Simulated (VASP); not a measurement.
# BaAlSiH (P3m1) in VASP: single point with LDA

Aim: the single point of BaAlSiH with LDA.

Everything below comes from runs of VASP 6.6.1. Logs are shortened: lines on timing, memory, paths and dates and some standing lists are left out, and cuts for length are marked.

## Step 1: Starting point

Symmetry: P3m1, No. 156, trigonal system. Conventional cell: a = 4.334 Å, b = 4.334 Å, c = 5.263 Å, α = 90.00°, β = 90.00°, γ = 120.00°. Ba (site symmetry 3m) is surrounded by 3 H at 2.60 Å. Al (site symmetry 3m) is surrounded by 1 H at 1.74 Å. Si (site symmetry 3m) has 3 Al at 2.54 Å as nearest neighbours. H (site symmetry 3m) has 1 Al at 1.74 Å as nearest neighbours.

The cell comes from a database or a generator and needn't be the stable form of this composition.

## Step 2: Single point, LDA

Input file INCAR:

```
ALGO     = Normal         # electronic algorithm
EDIFF    = 1E-7           # SCF threshold, eV
ENCUT    = 520            # plane-wave cutoff, eV
ISIF     = 2              # what is computed and relaxed
ISMEAR   = 0              # smearing method
LASPH    = True           # aspherical terms in the spheres
LCHARG   = False          # write CHGCAR
LREAL    = False          # projectors in reciprocal space
LWAVE    = False          # write WAVECAR
NBANDS   = 17             # bands
NELM     = 80             # most SCF steps
PREC     = Accurate       # precision mode
SIGMA    = 0.1            # smearing width, eV
```

Input file KPOINTS:

```
k-points
0
Gamma
  6 6 4
```

Input file POSCAR:

```
BaAlSiH
1.0
    4.3342275204      0.0000000000      0.0000000000
   -2.1671137602      3.7535511384      0.0000000000
    0.0000000000      0.0000000000      5.2625520000
Ba Al Si H
1 1 1 1
Direct
    0.0000000000      0.0000000000      0.0004360000
    0.6666666700      0.3333333300      0.4652480000
    0.3333333300      0.6666666700      0.5423070000
    0.6666666700      0.3333333300      0.1349100000
```

Potentials or basis: VASP PAW LDA potentials, release 64 (Ba_sv, Al, Si, H).

Launch:

```console
cat potpaw_LDA.64/Ba_sv/POTCAR potpaw_LDA.64/Al/POTCAR potpaw_LDA.64/Si/POTCAR potpaw_LDA.64/H/POTCAR > POTCAR
mpirun -np 1 vasp_std > vasp.out
```

OUTCAR:

```text
EDIFF = 1E-7
   ENCUT = 520
   ISIF = 2
   ISMEAR = 0
   LASPH = True
   LREAL = False
   NELM = 80
   PREC = Accurate

 ion  position               nearest neighbor table
   1  0.000  0.000  0.000-   4 2.60   4 2.60   4 2.60   3 3.47   3 3.47   3 3.47   2 3.50   2 3.50
                             2 3.50   2 3.77   2 3.77   2 3.77   3 3.79   3 3.79   3 3.79
   2  0.667  0.333  0.465-   4 1.74   3 2.54   3 2.54   3 2.54   1 3.50   1 3.50   1 3.50   1 3.77
                             1 3.77   1 3.77
   3  0.333  0.667  0.542-   2 2.54   2 2.54   2 2.54   1 3.47   1 3.47   1 3.47   1 3.79   1 3.79
                             1 3.79
   4  0.667  0.333  0.135-   2 1.74   1 2.60   1 2.60   1 2.60

  LATTYP: Found a hexagonal cell.
 ALAT       =     4.3342275204
 C/A-ratio  =     1.2141845289

  Lattice vectors:

 A1 = (   4.3342275204,   0.0000000000,   0.0000000000)
 A2 = (  -2.1671137602,   3.7535511384,   0.0000000000)
 A3 = (   0.0000000000,   0.0000000000,   5.2625520000)

Analysis of symmetry for initial positions (statically):
=====================================================================
 Subroutine PRICEL returns:
 Original cell was already a primitive cell.

 Routine SETGRP: Setting up the symmetry group for a
 hexagonal supercell.

 Subroutine GETGRP returns: Found  6 space group operations
 (whereof  6 operations were pure point group operations)
 out of a pool of 24 trial point group operations.

The static configuration has the point symmetry C_3v.

Analysis of symmetry for dynamics (positions and initial velocities):
=====================================================================
 Subroutine PRICEL returns:
 Original cell was already a primitive cell.

 Routine SETGRP: Setting up the symmetry group for a
 hexagonal supercell.

 Subroutine GETGRP returns: Found  6 space group operations
 (whereof  6 operations were pure point group operations)
 out of a pool of 24 trial point group operations.

The dynamic configuration has the point symmetry C_3v.

 Subroutine INISYM returns: Found  6 space group operations
 (whereof  6 operations are pure point group operations),
 and found     1 'primitive' translations

----------------------------------------------------------------------------------------

                                     Primitive cell

  volume of cell :      85.6151

  direct lattice vectors                    reciprocal lattice vectors
     4.334227520  0.000000000  0.000000000     0.230721621  0.133207190  0.000000000
    -2.167113760  3.753551138  0.000000000     0.000000000  0.266414380  0.000000000
     0.000000000  0.000000000  5.262552000     0.000000000  0.000000000  0.190021875

  length of vectors
     4.334227520  4.334227520  5.262552000     0.266414380  0.266414380  0.190021875

  position of ions in fractional coordinates (direct lattice)
     0.000000000  0.000000000  0.000436000
     0.666666670  0.333333330  0.465248000
     0.333333330  0.666666670  0.542307000
     0.666666670  0.333333330  0.134910000

  ion indices of the primitive-cell ions
   primitive index   ion index
                 1           1
                 2           2
                 3           3
                 4           4

----------------------------------------------------------------------------------------

 KPOINTS: k-points

Automatic generation of k-mesh.
 Grid dimensions read from file:
 generate k-points for:    6    6    4

 Generating k-lattice:

  Cartesian coordinates                     Fractional coordinates (reciprocal lattice)
     0.038453604  0.022201198  0.000000000     0.166666667  0.000000000  0.000000000
     0.000000000  0.044402397  0.000000000     0.000000000  0.166666667  0.000000000
     0.000000000  0.000000000  0.047505469     0.000000000  0.000000000  0.250000000

  Length of vectors
     0.044402397  0.044402397  0.047505469

  Shift w.r.t. Gamma in fractional coordinates (k-lattice)
     0.000000000  0.000000000  0.000000000

 Subroutine IBZKPT returns following result:
 ===========================================

 Found     24 irreducible k-points:

 Following reciprocal coordinates:
            Coordinates               Weight
  0.000000  0.000000  0.000000      1.000000
  0.166667  0.000000  0.000000      6.000000
  0.333333  0.000000  0.000000      6.000000
  0.500000  0.000000  0.000000      3.000000
  0.166667  0.166667  0.000000      6.000000
  0.333333  0.166667  0.000000     12.000000
[... 16 lines left out ...]
  0.333333  0.166667  0.500000     12.000000
  0.333333  0.333333  0.500000      2.000000
   k-points           NKPTS =     24   k-points in BZ     NKDIM =     24   number of bands    NBANDS=     17
   number of dos      NEDOS =    301   number of ions     NIONS =      4
   total plane-waves  NPLWV =  40960
   dimension x,y,z NGX =    32 NGY =   32 NGZ =   40
   dimension x,y,z NGXF=    64 NGYF=   64 NGZF=   80
   ions per type =               1   1   1   1
   NGX,Y,Z   is equivalent  to a cutoff of  12.27, 12.27, 12.64 a.u.
   NGXF,Y,Z  is equivalent  to a cutoff of  24.55, 24.55, 25.27 a.u.
 SYSTEM =  unknown system
   PREC   = accura    normal or accurate (medium, high low for compatibility)
   ISTART =      0    job   : 0-new  1-cont  2-samecut
   ICHARG =      2    charge: 1-file 2-atom 10-const
   ISPIN  =      1    spin polarized calculation?
   LNONCOLLINEAR =      F non collinear calculations
   LSORBIT =      F    spin-orbit coupling
   LASPH  =      T    aspherical Exc in radial PAW
   ENCUT  =  520.0 eV  38.22 Ry    6.18 a.u.   8.06  8.06  9.78*2*pi/ulx,y,z
   NELM   =     80;   NELMIN=  2; NELMDL= -5     # of ELM steps
   EDIFF  = 0.1E-06   stopping-criterion for ELM
   LREAL  =      F    real-space projection
   EDIFFG = 0.1E-05   stopping-criterion for IOM
   NSW    =      0    number of steps for IOM
   IBRION =     -1    ionic relax: 0-MD 1-quasi-New 2-CG
   NFREE  =      0    steps in history (QN), initial steepest desc. (CG)
   ISIF   =      2    stress and relaxation
   ISYM   =      2    0-nonsym 1-usesym 2-fastsym
   POTIM  = 0.5000    time-step for ionic-motion
   TEBEG  =    0.0;   TEEND  =   0.0 temperature during run
   PSTRESS=    0.0 pullay stress
   NELECT =      18.0000    total number of electrons
   NUPDOWN=      -1.0000    fix difference up-down
   EMIN   =  10.00;   EMAX   =-10.00  energy-range for DOS
   EFERMI =   0.00;   METHOD = LEGACY
   ISMEAR =     0;   SIGMA  =   0.10  broadening in eV -4-tet -1-fermi 0-gaus
   EFERMI_NEDOS =   21; number of points for ismear=-14 and -15
   IALGO  =     38    algorithm
   IMIX   =      4    mixing-type and parameters
     AMIX     =   0.40;   BMIX     =  1.00
     AMIX_MAG =   1.60;   BMIX_MAG =  1.00
  volume/ion in A,a.u.               =      21.40       144.44
  Fermi-wavevector in a.u.,A,eV,Ry     =   0.973454  1.839562 12.893058  0.947613
  Thomas-Fermi vector in A             =   2.103835
   LORBIT       =      0    0 simple, 1 ext, 2 COOP (PROOUT), +10 PAW based schemes
   GGA     = CA    functional components
   LHFCALC =     F    Hartree Fock is set to
   AEXX    =    0.0000 exact exchange contribution
   IVDW    =     0    specifies the selected vdW correction
   LEPSILON=     F    determine dielectric tensor
   LRPA    =     F    only Hartree local field effects (RPA)
 non-spin polarized calculation
 Gauss-broadening in eV      SIGMA  =   0.10
  energy-cutoff  :      520.00
  volume of cell :       85.62
 maximum number of plane-waves:      2320
   NGX = 17   NGY = 17   NGZ = 19

 number of electron      18.0000002 magnetization

 Free energy of the ion-electron system (eV)
  ---------------------------------------------------
  ext. energy  EPLUGINS =         0.00000000
  ---------------------------------------------------
  free energy    TOTEN  =       -17.77925113 eV

  energy without entropy =      -17.77925112  energy(sigma->0) =      -17.77925112

 E-fermi :   3.8551     XC(G=0):  -9.3452

 val. band max:        3.5214236372   @ k =   0.0000   0.0000   0.5000
 cond. band min:       4.2042807877   @ k =   0.5000   0.0000   0.0000
 fundamental gap:      0.6828571505
 Fermi energy:         3.8551409462

 k-point     1 :       0.0000    0.0000    0.0000
  band No.  band energies     occupation
      1     -23.7862      2.00000
      2      -9.1910      2.00000
      3      -8.8194      2.00000
      4      -8.8194      2.00000
      5      -5.2027      2.00000
      6      -0.5205      2.00000
[... 9 lines left out ...]
     16       7.8254      0.00000
     17       7.9212      0.00000

 k-point     2 :       0.1667    0.0000    0.0000
  band No.  band energies     occupation
      1     -23.7740      2.00000
      2      -9.1601      2.00000
      3      -9.0155      2.00000
      4      -8.8533      2.00000
      5      -4.8694      2.00000
      6      -0.6935      2.00000
[... 9 lines left out ...]
     16       8.4967      0.00000
     17       8.5388      0.00000

 k-point     3 :       0.3333    0.0000    0.0000
  band No.  band energies     occupation
      1     -23.7495      2.00000
      2      -9.3698      2.00000
      3      -9.0831      2.00000
      4      -8.9197      2.00000
      5      -4.0413      2.00000
      6      -1.4330      2.00000
[... 9 lines left out ...]
     16      10.1135      0.00000
     17      10.5018      0.00000

 k-point     4 :       0.5000    0.0000    0.0000
  band No.  band energies     occupation
      1     -23.7371      2.00000
      2      -9.5241      2.00000
      3      -9.0484      2.00000
      4      -8.9522      2.00000
      5      -3.2648      2.00000
      6      -2.2491      2.00000
[... 9 lines left out ...]
     16      11.3351      0.00000
     17      11.7385      0.00000

 k-point     5 :       0.1667    0.1667    0.0000
  band No.  band energies     occupation
      1     -23.7556      2.00000
      2      -9.2565      2.00000
      3      -9.1000      2.00000
      4      -8.9407      2.00000
      5      -4.2921      2.00000
      6      -1.1191      2.00000
[... 9 lines left out ...]
     16       8.7263      0.00000
     17       9.9093      0.00000

 k-point     6 :       0.3333    0.1667    0.0000
  band No.  band energies     occupation
      1     -23.7372      2.00000
      2      -9.4406      2.00000
      3      -9.0578      2.00000
      4      -9.0435      2.00000
      5      -3.4034      2.00000
      6      -1.8895      2.00000
[... 9 lines left out ...]
     16      10.2048      0.00000
     17      10.6944      0.00000
[... 281 lines left out ...]
 k-point    21 :       0.5000    0.0000    0.5000
  band No.  band energies     occupation
      1     -23.7350      2.00000
      2      -9.4718      2.00000
      3      -9.1526      2.00000
      4      -8.9407      2.00000
      5      -3.6565      2.00000
      6      -1.6698      2.00000
[... 9 lines left out ...]
     16       9.5395      0.00000
     17      10.2418      0.00000

 k-point    22 :       0.1667    0.1667    0.5000
  band No.  band energies     occupation
      1     -23.7533      2.00000
      2      -9.2699      2.00000
      3      -9.1979      2.00000
      4      -8.9280      2.00000
      5      -4.0261      2.00000
      6      -1.1526      2.00000
[... 9 lines left out ...]
     16       9.5560      0.00000
     17      10.0692      0.00000

 k-point    23 :       0.3333    0.1667    0.5000
  band No.  band energies     occupation
      1     -23.7351      2.00000
      2      -9.3941      2.00000
      3      -9.1549      2.00000
      4      -9.0322      2.00000
      5      -3.6006      2.00000
      6      -1.7365      2.00000
[... 9 lines left out ...]
     16       9.5928      0.00000
     17       9.9009      0.00000

 k-point    24 :       0.3333    0.3333    0.5000
  band No.  band energies     occupation
      1     -23.7290      2.00000
      2      -9.3286      2.00000
      3      -9.2013      2.00000
      4      -9.1234      2.00000
      5      -3.2065      2.00000
      6      -2.3034      2.00000
[... 9 lines left out ...]
     16       8.6605      0.00000
     17       9.3165      0.00000

------------------------ aborting loop because EDIFF is reached ----------------------------------------

  FORCE on cell =-STRESS in cart. coord.  units (eV):
  Direction    XX          YY          ZZ          XY          YZ          ZX
  --------------------------------------------------------------------------------------
  -------------------------------------------------------------------------------------
  Total       -1.6527758     -1.6527758     -1.6959068     -0.0000000      0.0000000      0.0000000
  in kB      -30.9295852    -30.9295852    -31.7367254     -0.0000000      0.0000000      0.0000000
  external PRESSURE =     -31.1986319 kB  Pullay stress =       0.0000000 kB

 VOLUME and BASIS-vectors are now :
 -----------------------------------------------------------------------------
  energy-cutoff  :      520.00
  volume of cell :       85.62
      direct lattice vectors                 reciprocal lattice vectors
     4.334227520  0.000000000  0.000000000     0.230721621  0.133207190  0.000000000
    -2.167113760  3.753551138  0.000000000     0.000000000  0.266414380  0.000000000
     0.000000000  0.000000000  5.262552000     0.000000000  0.000000000  0.190021875

 POSITION                                       TOTAL-FORCE (eV/Angst)
 -----------------------------------------------------------------------------------
      0.00000      0.00000      0.00229        -0.000000     -0.000000      0.026995
      2.16711      1.25118      2.44839         0.000000     -0.000000      0.037015
     -0.00000      2.50237      2.85392        -0.000000      0.000000      0.008310
      2.16711      1.25118      0.70997         0.000000     -0.000000     -0.072319
 -----------------------------------------------------------------------------------
    total drift:                                0.000001     -0.000000     -0.000121

  FREE ENERGIE OF THE ION-ELECTRON SYSTEM (eV)
  ---------------------------------------------------
  free  energy   TOTEN  =       -17.7792511306 eV

  energy  without entropy=      -17.7792511189  energy(sigma->0) =      -17.77925112
```

Wall time 17 s (1 thread of AMD EPYC 9R45 (Zen 5), shared host); peak memory 0.16 GiB.

Results:

```
Free energy            : -17.7793 eV
Pressure               : -3.1 GPa
Largest force          : 0.072 eV/Å
Band gap on the k mesh : 0.68 eV, indirect (least direct gap 1.26 eV)
```

Forces on the atoms (eV/Å):
```
Ba   0.000  0.000  0.027
Al   0.000  0.000  0.037
Si   0.000  0.000  0.008
H    0.000  0.000 -0.072
```

Stress tensor (GPa, compression positive):
```
-3.09  0.00  0.00
 0.00 -3.09  0.00
 0.00  0.00 -3.17
```

Caveat: spin-orbit coupling is left out, which moves the levels of the heavy elements.
